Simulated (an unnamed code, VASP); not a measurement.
# NaF (Villiaumite): VASP beside the unnamed code

Wanted: the spread between two codes on one cell, functional and k mesh. The cell comes out of the VASP series on this material, whose earlier steps may have relaxed, scaled or displaced it; both programs get it as it stands.

Method: plane waves, with VASP 6.6.1 beside it; relaxation of cell and atoms at PBEsol with D3(BJ), in the unnamed code.

## 1. The structure

The structure is cubic, space group Fm-3m (No. 225). The conventional cell has a = 4.565 Å, b = 4.565 Å, c = 4.565 Å, α = 90.00°, β = 90.00°, γ = 90.00°. Na has 6 F at 2.28 Å nearest. Nearest to F lie 6 Na at 2.28 Å. Farther neighbours and most contacts between anions are not listed.

## 2. VASP: relaxation of cell and atoms, PBEsol with D3(BJ)

The relaxed volume is the usual yardstick between codes: its relative difference is about their pressure difference at one cell divided by the bulk modulus.

Lines of VASP's logs that name or quote its potential files are left out.

File INCAR:

```
SYSTEM = NaF
PREC = Accurate
ENCUT = 520
EDIFF = 1E-06
NELM = 100
ISMEAR = 0
SIGMA = 0.03
LREAL = .FALSE.
ALGO = Normal
GGA = PS
IVDW = 12
NBANDS = 13
LORBIT = 11
LWAVE = .FALSE.
LCHARG = .FALSE.
KPAR = 4
IBRION = 2
NSW = 50
ISIF = 3
EDIFFG = -0.006
```

File POSCAR:

```
NaF
1.0
    0.0000000000      2.2824103203      2.2824103203
    2.2824103203      0.0000000000      2.2824103203
    2.2824103203      2.2824103203      0.0000000000
Na F
1 1
Direct
    0.0000000000      0.0000000000      0.0000000000
    0.5000000000      0.5000000000      0.5000000000
```

File KPOINTS:

```
Automatic mesh
0
Gamma
8 8 8
0 0 0
```

The projector-augmented-wave data sets are Na_pv and F (PBE family, release 64).

Started as:

```bash
$ mpirun -np 4 vasp_std
```

Numbers of over 12 decimals in the logs are rounded to 6 here.

The log of the run:

```text
[banner, memory and clock lines left out]
running    4 mpi-ranks, on    1 nodes
 distrk:  each k-point on    1 cores,    4 groups
 distr:  one band on    1 cores,    1 groups

 POSCAR found type information on POSCAR NaF
 POSCAR found :  2 types and       2 ions
|                                                                             |
|               ----> ADVICE to this user running VASP <----                  |
|                                                                             |
|     You enforced a specific xc type in the INCAR file but a different       |
|     [... a line on the potential file left out ...]
|     I HOPE YOU KNOW WHAT YOU ARE DOING!                                     |
|                                                                             |

 LDA part: xc-table for (Slater+PW92), standard interpolation
 POSCAR, INCAR and KPOINTS ok, starting setup
 FFT: planning ... GRIDC
 FFT: planning ... GRID_SOFT
 FFT: planning ... GRID
 WAVECAR not read
 entering main loop
       N       E                     dE             d eps       ncg     rms          rms(c)
DAV:   1     0.106671262341E+03    0.10667E+03   -0.79980E+03   764   0.132E+03
DAV:   2    -0.417224543137E+01   -0.11084E+03   -0.10350E+03   799   0.358E+02
DAV:   3    -0.948170173846E+01   -0.53095E+01   -0.52995E+01   934   0.730E+01
DAV:   4    -0.952451453972E+01   -0.42813E-01   -0.42811E-01   814   0.689E+00
DAV:   5    -0.952496626894E+01   -0.45173E-03   -0.45173E-03   919   0.697E-01    0.491E+00
DAV:   6    -0.877501532040E+01    0.74995E+00   -0.27011E+00   897   0.160E+01    0.177E+00
DAV:   7    -0.876102371312E+01    0.13992E-01   -0.27466E-02   774   0.221E+00    0.102E+00
DAV:   8    -0.875957660952E+01    0.14471E-02   -0.23710E-02   769   0.347E+00    0.138E-01
DAV:   9    -0.876006962718E+01   -0.49302E-03   -0.40383E-03   874   0.645E-01    0.108E-01
DAV:  10    -0.875994851471E+01    0.12111E-03   -0.77064E-04   794   0.362E-01    0.803E-03
DAV:  11    -0.875995215257E+01   -0.36379E-05   -0.30049E-05   849   0.129E-01    0.600E-03
DAV:  12    -0.875995226936E+01   -0.11679E-06   -0.40191E-06   834   0.309E-02
   1 F= -.90996331E+01 E0= -.90996331E+01  d E =-.909963E+01
 curvature:   0.00 expect dE= 0.000E+00 dE for cont linesearch  0.000E+00
 trial: gam= 0.00000 g(F)=  0.952E-60 g(S)=  0.437E-04 ort = 0.000E+00 (trialstep = 0.100E+01)
 search vector abs. value=  0.437E-04
 bond charge predicted
       N       E                     dE             d eps       ncg     rms          rms(c)
DAV:   1    -0.875974319766E+01    0.20895E-03   -0.70630E-03   929   0.129E+00    0.158E-01
DAV:   2    -0.875937902328E+01    0.36417E-03   -0.12393E-03   904   0.355E-01    0.433E-02
DAV:   3    -0.875935353234E+01    0.25491E-04   -0.51219E-05   869   0.158E-01    0.220E-02
DAV:   4    -0.875934380603E+01    0.97263E-05   -0.72599E-06   882   0.940E-02    0.367E-03
DAV:   5    -0.875934344513E+01    0.36090E-06   -0.11417E-06   498   0.167E-02
   2 F= -.90996483E+01 E0= -.90996483E+01  d E =-.151746E-04
 trial-energy change:   -0.000015  1 .order   -0.000013   -0.000044    0.000017
 step:   0.7175(harm=  0.7175)  dis= 0.00000  next Energy=    -9.099649 (dE=-0.157E-04)
 reached required accuracy - stopping structural energy minimisation
```

OUTCAR, selected parts (step 2):

```text
ion  position               nearest neighbor table
   1  0.000  0.000  0.000-   2 2.28   2 2.28   2 2.28   2 2.28   2 2.28   2 2.28
   2  0.500  0.500  0.500-   1 2.28   1 2.28   1 2.28   1 2.28   1 2.28   1 2.28

  LATTYP: Found a face centered cubic cell.
 ALAT       =     4.5648206406

 Subroutine GETGRP returns: Found 48 space group operations
 (whereof 48 operations were pure point group operations)

The static configuration has the point symmetry O_h .

 Found     29 irreducible k-points:

   k-points           NKPTS =     29   k-points in BZ     NKDIM =     29   number of bands    NBANDS=     13

   dimension x,y,z NGX =    24 NGY =   24 NGZ =   24
   dimension x,y,z NGXF=    48 NGYF=   48 NGZF=   48

   ENCUT  =  520.0 eV  38.22 Ry    6.18 a.u.   6.00  6.00  6.00*2*pi/ulx,y,z

   NELECT =      14.0000    total number of electrons

 k-points in reciprocal lattice and weights: Automatic mesh
   0.00000000  0.00000000  0.00000000       0.002
   0.12500000  0.00000000  0.00000000       0.016
   0.25000000  0.00000000  0.00000000       0.016
   0.37500000  0.00000000  0.00000000       0.016
   0.50000000  0.00000000  0.00000000       0.008
   0.12500000  0.12500000  0.00000000       0.012
   0.25000000  0.12500000  0.00000000       0.047
   0.37500000  0.12500000  0.00000000       0.047
   0.50000000  0.12500000  0.00000000       0.047
[...]
-0.37500000  0.50000000  0.12500000       0.023
  -0.25000000  0.50000000  0.25000000       0.012

 Edisp (eV)   -0.33968

 average (electrostatic) potential at core
       1 -46.3147       2 -77.1350

 E-fermi :  -1.8045

 k-point     1 :       0.0000    0.0000    0.0000
  band No.  band energies     occupation
    ...
      3     -20.6016      2.00000
      4     -20.6016      2.00000
      5      -1.9683      2.00000
      6      -1.9682      2.00000
      7      -1.9682      2.00000
      8       4.4430      0.00000
      9      17.2022      0.00000
     10      17.2022      0.00000
     11      17.2022      0.00000
     12      19.9846      0.00000
    ...

 k-point     2 :       0.1250    0.0000    0.0000
  band No.  band energies     occupation
    ...
      3     -20.6037      2.00000
      4     -20.4233      2.00000
      5      -2.2904      2.00000
      6      -2.0108      2.00000
      7      -2.0108      2.00000
      8       5.0120      0.00000
      9      15.3996      0.00000
     10      17.4613      0.00000
     11      17.4613      0.00000
     12      21.8834      0.00000
    ...

 k-point     3 :       0.2500    0.0000    0.0000
  band No.  band energies     occupation
    ...
      3     -20.6086      2.00000
      4     -20.1436      2.00000
      5      -2.9433      2.00000
      6      -2.1119      2.00000
      7      -2.1119      2.00000
      8       6.3671      0.00000
      9      13.3003      0.00000
     10      18.0470      0.00000
     11      18.0470      0.00000
     12      21.2318      0.00000
    ...

 Edisp (eV)   -0.34030

  Total       0.00967     0.00967     0.00967     0.00000    -0.00000     0.00000
  in kB       0.65297     0.65297     0.65297     0.00000    -0.00000     0.00000
  external pressure =        0.65 kB  Pullay stress =        0.00 kB

  energy-cutoff  :      520.00
  volume of cell :       23.74
      direct lattice vectors                 reciprocal lattice vectors
    -0.000000000  2.281057507  2.281057507    -0.219196578  0.219196578  0.219196578
     2.281057507  0.000000000  2.281057507     0.219196578 -0.219196578  0.219196578
     2.281057507  2.281057507  0.000000000     0.219196578  0.219196578 -0.219196578

 POSITION                                       TOTAL-FORCE (eV/Angst)
 -----------------------------------------------------------------------------------
     -0.00000      2.28106      2.28106         0.000000     -0.000000      0.000000
      2.28106      2.28106      2.28106         0.000000      0.000000     -0.000000
 -----------------------------------------------------------------------------------
    total drift:                               -0.000000     -0.000000      0.000000

  FREE ENERGIE OF THE ION-ELECTRON SYSTEM (eV)
  ---------------------------------------------------
  free  energy   TOTEN  =        -9.0996482670 eV

  energy  without entropy=       -9.0996482670  energy(sigma->0) =       -9.09964827

 reached required accuracy - stopping structural energy minimisation

 total charge
# of ion       s       p       d       tot
------------------------------------------
    1        0.055   6.003   0.000   6.058
    2        1.726   4.377   0.000   6.104
--------------------------------------------------
tot          1.782  10.380   0.000  12.161

[... 3 further parts left out ...]
```

The run keeps the 48 symmetry operations of its start, so it cannot find a distortion of lower symmetry.

## 3. The unnamed code: relaxation of cell and atoms, PBEsol with D3(BJ)

The unnamed code runs on its default PAW (the set named soft_2) files.

The same cell, functional, mesh and smearing now go to the unnamed code, which takes its cutoff from its data sets.

File input.yaml:

```yaml
crystal:
  lattice:
    - [0.0, 2.2824103203, 2.2824103203]
    - [2.2824103203, 0.0, 2.2824103203]
    - [2.2824103203, 2.2824103203, 0.0]
  atoms:
    - { symbol: Na, position: [0.0, 0.0, 0.0] }
    - { symbol: F, position: [0.5, 0.5, 0.5] }
hamiltonian:
  xc: pbesol
  pseudopotentials: { kind: paw }
  dispersion: d3bj
kpoints:
  mp_grid: { grid: [8, 8, 8] }
scf:
  occupations: { method: gaussian, width: 0.03 }
relax:
  f_tol: 0.01
  max_steps: 60
  cell: { stress_tol: 0.05 }
output:
  forces: true
  stress: true
```

Started as:

```bash
$ dft run input.yaml --threads 4 --pin off --max-ram 9216MiB --backend cpu --events-out ev --progress --plain --runs-dir out
```

The log of the run:

```text
Engine: dft, aarch64-unknown-linux-gnu
Pseudopotentials: kind: paw
Pseudopotential: Na, paw, valence charge 9, recommended cutoff 420 eV (normal), Na.paw
Pseudopotential: F, paw, valence charge 7, recommended cutoff 420 eV (normal), F.paw
Functional definition: PBEsol
  exchange = pbesol_x
  correlation = pbesol_c
Crystal: 2 atoms, lattice volume = 23.780 Å³
Basis set: ecut = 420 eV, 459 PW (Γ), exchange–correlation on 48×48×48 points (8 copies of the dense FFT grid, shifted against one another)
Bands: 12, of which v1, the nominal top of the filled ones, is band 8 counted from 1 (7 counted from 0)
Symmetry: 48 space group operations
Space group: Fm-3m (ITA 225), of the structure as read, at distance tolerance 2.9e-5 Å
k-points: 29 of 512
Non-local potential: Na, projectors of the file, l = 0: 3, l = 1: 2, l = 2: 1
Non-local potential: F, projectors of the file, l = 0: 2, l = 1: 2, l = 2: 1
PAW form: soft (Blöchl's): semilocal exchange-correlation on the pseudo side does not see the compensation charge
PAW frozen core: Na, regenerated for the run's functional, and the local potential with it (the file was generated under x = pbe(κ = 0.804, μ = 0.219515), c = pbe(β = 0.066725))
PAW frozen core: F, regenerated for the run's functional, and the local potential with it (the file was generated under x = pbe(κ = 0.804, μ = 0.219515), c = pbe(β = 0.066725))
PAW one-centre angular grid: Na, 110 points (default); XC on 64 Gauss nodes
PAW one-centre angular grid: F, 110 points (default); XC on 64 Gauss nodes
Initial density: superposition of atomic densities (neutral atoms: chi_scale 0, normalization atom), corrected by the library's trained network
Initial wavefunctions: pseudopotential atomic-orbital guess
Functional: x = pbesol(κ = 0.804, μ = 0.123457), c = pbesol(β = 0.046)
SCF iter   1: F=—  HF=-2279.262905 eV  |F-HF|=—  |Δ(HF+E_count)|=         —  Δρ=1.20e-2  dr2=2.07e-2  ethr=1.77e-3  ⟨swp⟩=5.6  Hψ=1935  notcnv=0
preconditioner: auto → none  [insulator: Δε(μ)=6.261 eV  Ē_g=26.451 eV  σ=0.030 eV  W_gap=1.00  n_scr=8 (ndim 8)  ℏωp=28.5 eV  f_vac=0.106  D(μ)=0.00/eV (n_scr^D=0)  ε∞_Penn≈2.2]
SCF iter   2: F=—  HF=-2279.256259 eV  |F-HF|=—  |Δ(HF+E_count)|=   6.65e-3  Δρ=4.96e-3  dr2=3.15e-3  ethr=1.29e-4  ⟨swp⟩=2.0  Hψ=799  notcnv=0
SCF iter   3: F=—  HF=-2279.255277 eV  |F-HF|=—  |Δ(HF+E_count)|=   9.82e-4  Δρ=4.95e-4  dr2=4.06e-5  ethr=1.97e-5  ⟨swp⟩=2.0  Hψ=541  notcnv=0
SCF iter   4: F=—  HF=-2279.255274 eV  |F-HF|=—  |Δ(HF+E_count)|=   2.68e-6  Δρ=1.30e-4  dr2=9.49e-7  ethr=2.54e-7  ⟨swp⟩=2.0  Hψ=580  notcnv=0
SCF iter   5: F=—  HF=-2279.255278 eV  |F-HF|=—  |Δ(HF+E_count)|=   3.12e-6  Δρ=5.19e-5  dr2=4.52e-7  ethr=5.93e-9  ⟨swp⟩=2.0  Hψ=551  notcnv=0
SCF iter   6: F=-2279.255277 eV  HF=-2279.255277 eV  |F-HF|=3.79e-9  |Δ(HF+E_count)|=   9.28e-8  Δρ=6.27e-6  dr2=6.25e-9  ethr=6.25e-10  ⟨swp⟩=2.5  Hψ=1148  notcnv=0
SCF 1 converged in 6 iterations: F = -2279.255277 eV  dr2 = 6.25e-9
  greatest PAW one-centre occupation: 0.999 electrons in one spin orbital (limit 2), on the Na atom at site 0 (counted from 0), in its partial waves of l = 0
relax step   1: F+E_penalty+E_count = -2279.25527747 eV  Δ(F+E_penalty+E_count) = +0.000e0 eV  max|allowed force component| = 2.033e-29 eV/Å  Δτ_max = 0.0000 Å  P = -0.122 GPa  Ω = 23.780 Å³  (6 SCF iters, dr2 threshold 1.00e-7 eV, accepted)
[...]
relax step   2: F+E_penalty+E_count = -2279.25534663 eV  Δ(F+E_penalty+E_count) = -6.916e-5 eV  max|allowed force component| = 7.921e-30 eV/Å  Δτ_max = 0.0000 Å  P = -0.077 GPa  Ω = 23.762 Å³  energy of the carried Pulay correction = +5.814e-5 eV  (3 SCF iters, dr2 threshold 3.73e-8 eV, accepted)
[...]
relax step   3: F+E_penalty+E_count = -2279.25545208 eV  Δ(F+E_penalty+E_count) = -1.055e-4 eV  max|allowed force component| = 1.392e-29 eV/Å  Δτ_max = 0.0000 Å  P = -0.001 GPa  Ω = 23.732 Å³  energy of the carried Pulay correction = +1.563e-4 eV  (5 SCF iters, dr2 threshold 1.47e-8 eV, accepted)
[...]
relax step   4: F+E_penalty+E_count = -2279.25526049 eV  Δ(F+E_penalty+E_count) = +1.916e-4 eV  max|allowed force component| = 1.067e-29 eV/Å  Δτ_max = 0.0000 Å  P = -0.015 GPa  Ω = 23.732 Å³  stress off target by 1.46e-2 GPa  SCF on the basis re-selected at this cell (its energy is not comparable with the rows above)  (6 SCF iters)
basis re-selected at this cell: Δ(F+E_penalty+E_count) = +1.916e-4 eV, ΔP = -0.014 GPa vs the last step (what re-selecting the basis moved, of the pressure what is left beyond the Pulay correction that the steps carried, after the strain that the cell walked since its last selection, with what the two solves' SCF thresholds leave and, on support functions, any second-order correction that the steps lacked; it is no m [...]
SCF converged after 6 iterations
Free energy (F): -2279.255260 eV
Harris-Foulkes:  -2279.255260 eV  (|F-HF|=4.55e-13)
Internal energy: -2279.255260 eV  (E = F + TS)
E sigma→0 (E₀):  -2279.255260 eV
Fermi energy:    4.502785 eV
--- Per-component energies (eV) ---
  E_band       = -226.677430
  E_kinetic    = 328.972731
  E_local      = -1662.049034  (includes V_loc(G=0)·N_el)
  E_nonlocal   = 189.955609
  E_hartree    = 586.854938
  E_xc         = -118.254193
  E_vxc        = -152.680377  (∫ρ·V_xc dr)
  E_paw        = -447.071540  (= ΣΔE_a)
  E_vpaw       = -104.588237  (= ΣTr[D̂ρ^β])
  E_aug_tail   = 0.002002  (compensation charges beyond the density's cutoff)
  E_ewald      = -1157.422426
  E_disp       = -0.340483  (pairwise vdW)
  E_core_change = 0.097136  (= ΣΔE_core)
  E_smearing   = -0.000000  (= −TS)
  E_closure    = 0.000000  (closes the sum)
  Σ components = -2279.255260   (vs F -2279.255260, Δ=0.00e0)
--- Forces (eV/Å), atoms counted from 1 ---
  atom   1  Na    -0.00000000    -0.00000000     0.00000000
  atom   2  F      0.00000000     0.00000000    -0.00000000
  max |Σ_I F_I| component: 2.07e-29 eV/Å
--- Stress (GPa, compression-positive) ---
       -0.014562      -0.000000      -0.000000
       -0.000000      -0.014562      -0.000000
       -0.000000      -0.000000      -0.014562
  P = ⅓ Tr σ = -0.0146 GPa (-0.146 kbar)
--- Relaxed structure (3 steps of the walk, 3 accepted, 1 SCFs on fresh bases) ---
  F+E_penalty+E_count = -2279.25526049 eV   max|allowed force component| = 1.067e-29 eV/Å   (the final SCF, on the basis selected at the relaxed cell)
  cell:  # Å, volume = 23.7325 Å³
    - [0, 2.280890, 2.280890]
    - [2.280890, 0, 2.280890]
    - [2.280890, 2.280890, 0]
  atoms:
    - { symbol: Na, position: [0, 0, 0] }
    - { symbol: F, position: [0.5, 0.5, 0.5] }
```

Elapsed: 0.86 s, on 4 threads of Arm Neoverse V2, shared host; peak memory 0.42 GiB.

## 4. Differences

Known differences besides the PAW data sets themselves: both relaxations stop at a tolerance, which leaves soft axes loose, and VASP keeps its plane-wave basis; the data sets hold 16 valence electrons in the unnamed code (default PAW (the set named soft_2) files) and 14 in VASP; the cutoff is 420 eV in the unnamed code and 520 eV in VASP; the unnamed code makes its cores anew for this functional, VASP keeps those of its PBE data sets; VASP leaves aspherical gradient terms in its spheres out (LASPH is not set), the unnamed code keeps them; the unnamed code adds a Pulay correction to the stress that steers its cell, VASP none. Total energies have different zeros and are not compared.

The two programs side by side:

| quantity | unnamed code | VASP | difference |
| --- | --- | --- | --- |
| volume (Å³) | 23.73 | 23.74 | -0.02 % |
| edge a after relaxation, in the typed setting (Å) | 3.226 | 3.226 | -0.01 % |

The walks stopped with -0.01 GPa left in the unnamed code and 0.07 GPa in VASP; each walk ends within a tolerance, so the volume difference is uncertain by about these residues over the bulk modulus, most in soft cells.

## 5. Outcome

```yaml
difference_in_volume_relaxation_of_cell_and_atoms_pbesol_with_d3_bj: -0.022 %
```

In words: The difference in volume is -0.022 % (relaxation of cell and atoms, PBEsol with D3(BJ)), within the 1.2 % picked in this series as the mark of a large difference, as far as the stopping tolerances let one tell. How closely two codes agree says nothing of how well the functional describes the real material.

[Lines on the potential files, build, host, timing and source positions are cut from VASP's logs without a mark.]

[Logs are printed without paths, hosts, clocks, repeated set-up lines and the standing remarks that a program may print on its own settings, such as how far it seeks lower states.]

[Hosts, paths, dates, database ids (printed as entryN), source tags and the programs' standing remarks are cut or masked in the printed files.]
